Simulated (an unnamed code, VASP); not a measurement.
# BP in two plane-wave programs, part 3 of 3

Wanted: the spread between two codes on one cell, functional and k mesh. The cell is taken from a series of runs on this material, whose earlier steps may have relaxed, scaled, displaced or heated it; both programs get it as it stands.

VASP 6.6.1 and the unnamed code.

So far: The starting structure; the unnamed code: zone-centre phonons, PBE, pair 1; VASP: zone-centre phonons, PBE, pair 1; Side by side.

### 5. VASP: zone-centre phonons, PBE, pair 2

Level of this step: PBE; plane waves and PAW (B, P) (VASP).

Second derivatives magnify differences that forces hide, and they need a tight electronic threshold. The cell compared in this pair holds 24.17 Å³, against 24.00 Å³ for the pair before.

File INCAR:

```
SYSTEM = BP
PREC = Accurate
ENCUT = 500
EDIFF = 1E-08
NELM = 120
ISMEAR = 0
SIGMA = 0.01
LREAL = .FALSE.
ALGO = Normal
GGA = PE
NBANDS = 10
LORBIT = 11
LWAVE = .FALSE.
LCHARG = .FALSE.
ISIF = 2
IBRION = 8
LEPSILON = .TRUE.
LASPH = .TRUE.
GGA_COMPAT = .FALSE.
EFERMI = MIDGAP
KPAR = 2
```

File POSCAR:

```
BP
1.0
    0.0000000000      2.2602598568      2.3650696859
    2.2602598568      0.0000000000      2.3650696859
    2.2602598568      2.2602598568      0.0000000000
B P
1 1
Direct
    0.0000000000      0.0000000000      0.0000000000
    0.7500000000      0.7500000000      0.7500000000
```

File KPOINTS:

```
Automatic mesh
0
Gamma
12 12 12
0 0 0
```

PAW data sets: B and P (PBE family, release 64).

Command:

```
mpirun -np 2 vasp_std
```

Numbers of over 12 decimals in the logs are rounded to 6 here.

What it wrote:

```text
[... set-up lines as in an earlier step ...]
 entering main loop
       N       E                     dE             d eps       ncg     rms          rms(c)
DAV:   1     0.886196526631E+01    0.88620E+01   -0.39528E+03  3260   0.700E+02
DAV:   2    -0.129689552331E+02   -0.21831E+02   -0.20709E+02  4634   0.107E+02
DAV:   3    -0.135262474777E+02   -0.55729E+00   -0.55630E+00  4028   0.160E+01
DAV:   4    -0.135284086068E+02   -0.21611E-02   -0.21609E-02  4032   0.114E+00
[...]
DAV:  14    -0.128938385015E+02   -0.75011E-07   -0.32855E-08  3700   0.111E-03    0.203E-04
DAV:  15    -0.128938384759E+02    0.25549E-07   -0.25533E-09  1976   0.340E-04    0.607E-04
DAV:  16    -0.128938384784E+02   -0.25120E-08   -0.61429E-10  1790   0.134E-04
   1 F= -.12893838E+02 E0= -.12893838E+02  d E =0.000000E+00
 Linear response reoptimize wavefunctions to high precision
DAV:   1    -0.128938384778E+02    0.64472E-09   -0.41198E-11  2094   0.418E-05
DAV:   2    -0.128938384778E+02   -0.39790E-11   -0.23993E-12  1768   0.117E-05
 Linear response G [H, r] |phi>, progress :
  Direction:   1
[...]
RMM:  11    -0.408439297888E-01    0.11703E-08    0.22493E-08 15563   0.132E-05    0.355E-07
 first order change of Fermi-energy   0.39204E-05
 force on displaced ion       2 direction 1 : -17.788  -0.000   0.000
 Born effective charge ion    2 direction 1 :   0.402   0.000   0.000
 Linear response progress:
  Degree of freedom:   4/  4
       N       E                     dE             d eps       ncg     rms          rms(c)
RMM:   1    -0.439535420806E-01   -0.43954E-01    0.92764E-03 12944   0.144E+00
RMM:   2    -0.413494024671E-01    0.26041E-02   -0.88973E-04  8696   0.224E-01    0.149E-01
RMM:   3    -0.413759834428E-01   -0.26581E-04   -0.26047E-05  9227   0.387E-02    0.847E-02
RMM:   4    -0.416548337164E-01   -0.27885E-03   -0.25400E-05  9099   0.389E-02    0.876E-03
[...]
RMM:   9    -0.416096577422E-01    0.10855E-06   -0.16399E-08  9766   0.584E-05    0.105E-05
RMM:  10    -0.416096836634E-01   -0.25921E-07   -0.19415E-08 10120   0.257E-05    0.116E-05
RMM:  11    -0.416096800355E-01    0.36279E-08   -0.20702E-08  9343   0.180E-05    0.454E-07
 first order change of Fermi-energy  -0.38295E+01
 force on displaced ion       2 direction 3 :  -0.000  -0.000 -17.471
 Born effective charge ion    2 direction 3 :   0.000   0.000   0.336
 Born effective charges drift removed
 Linear response finished
```

From OUTCAR (step 5):

```text
  Total       -0.0268200     -0.0268200     -1.9131427      0.0000000     -0.0000000      0.0000000
  in kB       -1.7781926     -1.7781926   -126.8432214      0.0000000     -0.0000000      0.0000000
  external PRESSURE =     -43.4665355 kB  Pullay stress =       0.0000000 kB

 POSITION                                       TOTAL-FORCE (eV/Angst)
 -----------------------------------------------------------------------------------
      0.00000      0.00000      0.00000        -0.000000     -0.000000      0.000000
      3.39039      3.39039      3.54760         0.000000      0.000000      0.000000
 -----------------------------------------------------------------------------------
    total drift:                               -0.000000     -0.000000     -0.000000

 MACROSCOPIC STATIC DIELECTRIC TENSOR (including local field effects in DFT)
 ------------------------------------------------------
           9.030399     0.000000    -0.000000
           0.000000     9.030399     0.000000
           0.000000     0.000000     9.768338
 ------------------------------------------------------

 MACROSCOPIC STATIC DIELECTRIC TENSOR IONIC CONTRIBUTION
 ------------------------------------------------------
           0.068507     0.000000     0.000000
           0.000000     0.068507     0.000000
           0.000000     0.000000     0.048663
 ------------------------------------------------------

[... 1 part as in an earlier step ...]

[... 1 further part left out ...]
```

### 6. The unnamed code: zone-centre phonons, PBE, pair 2

The same cell, functional and mesh now go to the unnamed code, which takes its cutoff from its data sets.

The cell is taken from a series of runs on this material, whose earlier steps may have relaxed, scaled, displaced or heated it; both programs get it as it stands.

File input.yaml:

```yaml
crystal:
  lattice:
    - [0.0, 2.2602598568, 2.3650696859]
    - [2.2602598568, 0.0, 2.3650696859]
    - [2.2602598568, 2.2602598568, 0.0]
  atoms:
    - { symbol: B, position: [0.0, 0.0, 0.0] }
    - { symbol: P, position: [0.75, 0.75, 0.75] }
kpoints:
  mp_grid: { grid: [12, 12, 12] }
hamiltonian:
  xc: pbe
  pseudopotentials: { kind: paw, paw: { folder: soft_1 } }
scf:
  occupations: { method: fixed }
output:
  eigenvalues: true
phonons:
  method: dfpt
  dielectric: true
  rigid_motions: translations
```

Command:

```
dft run input.yaml --threads 4 --pin off --max-ram 10240MiB --backend cpu --events-out ev --progress --plain --runs-dir out
```

What it wrote:

```text
[...]
Crystal: 2 atoms, lattice volume = 24.165 Å³
Basis set: ecut = 420 eV, 491 PW (Γ), exchange–correlation on 48×48×48 points (8 copies of the dense FFT grid, shifted against one another)
Bands: 8, of which v1, the nominal top of the filled ones, is band 4 counted from 1 (3 counted from 0)
Symmetry: 8 space group operations
k-points: 868 of 1728 (irreducible under 1 space group operation, time reversal used)
[...]
optical modes at Γ + LO–TO along q̂ = [1.0000, 0.0000, 0.0000]:
      ω (cm⁻¹)  modes    IR ((D/Å)²/amu)
[...]
optical modes at Γ + LO–TO along q̂ = [0.0000, 1.0000, 0.0000]:
      ω (cm⁻¹)  modes    IR ((D/Å)²/amu)
[...]
778.11      1             0.5119
        781.34      1             0.5119
  optical modes at Γ + LO–TO along q̂ = [0.0000, 0.0000, 1.0000]:
      ω (cm⁻¹)  modes    IR ((D/Å)²/amu)
        773.46      1             0.3653
        778.11      2             1.0238
[key lines of the parts left out:]
SCF converged after 8 iterations
Free energy (F): -912.411870 eV
Fermi energy:    8.946751 eV
```

The job ended after 28 s (4 threads of Arm Neoverse V2, shared host; peak memory 1 GiB).

### 7. Side by side

Compared:

```csv
quantity,unnamed code,VASP,difference
ε∞ xx,8.98,9.03,-0.59 %
ε∞ yy,8.98,9.03,-0.59 %
ε∞ zz,9.71,9.77,-0.55 %
Born charge of B1 (mean of the diagonal) (e),-0.40,-0.38,-0.02
Born charge of P2 (mean of the diagonal) (e),0.40,0.38,+0.02
optical mode 1 (cm⁻¹),771.3,770.0,+0.17 %
optical mode 2 to 3 (cm⁻¹),778.1,777.0,+0.14 %
```

Modes are paired by rising frequency, not by their patterns, so a pair may set unlike modes beside each other; they are those without the splitting of longitudinal modes.

### 8. Outcome

| Quantity | Value |
| --- | --- |
| r.m.s. difference of the optical zone-centre modes, each program's sorted by frequency (zone-centre phonons, PBE, pair 1) | 1.2 cm⁻¹ |
| difference in ε∞ xx (zone-centre phonons, PBE, pair 1) | -0.6 % |
| r.m.s. difference of the optical zone-centre modes, each program's sorted by frequency (zone-centre phonons, PBE, pair 2) | 1.2 cm⁻¹ |
| difference in ε∞ xx (zone-centre phonons, PBE, pair 2) | -0.6 % |

**Reading.** The r.m.s. difference of the optical zone-centre modes, each program's sorted by frequency is 1.2 cm⁻¹ (zone-centre phonons, PBE, pair 1). Among the rows given in per cent, the largest difference of the zone-centre phonons, PBE, pair 1 pair is in ε∞ xx, -0.6 %. Among the rows given in per cent, the largest difference of the zone-centre phonons, PBE, pair 2 pair is in ε∞ xx, -0.6 %. Such differences can come from data sets, numerical settings and the points named under the comparisons, not from the functional's error against experiment.

[Lines on the potential files, build, host, timing and source positions are cut from VASP's logs without a mark.]

[Logs are printed without paths, hosts, clocks, repeated set-up lines and the standing remarks that a program may print on its own settings, such as how far it seeks lower states.]

[Hosts, paths, dates, database ids (printed as entryN), source tags and the programs' standing remarks are cut or masked in the printed files.]

[VASP runs that did not converge can be left out without a line of their own.]
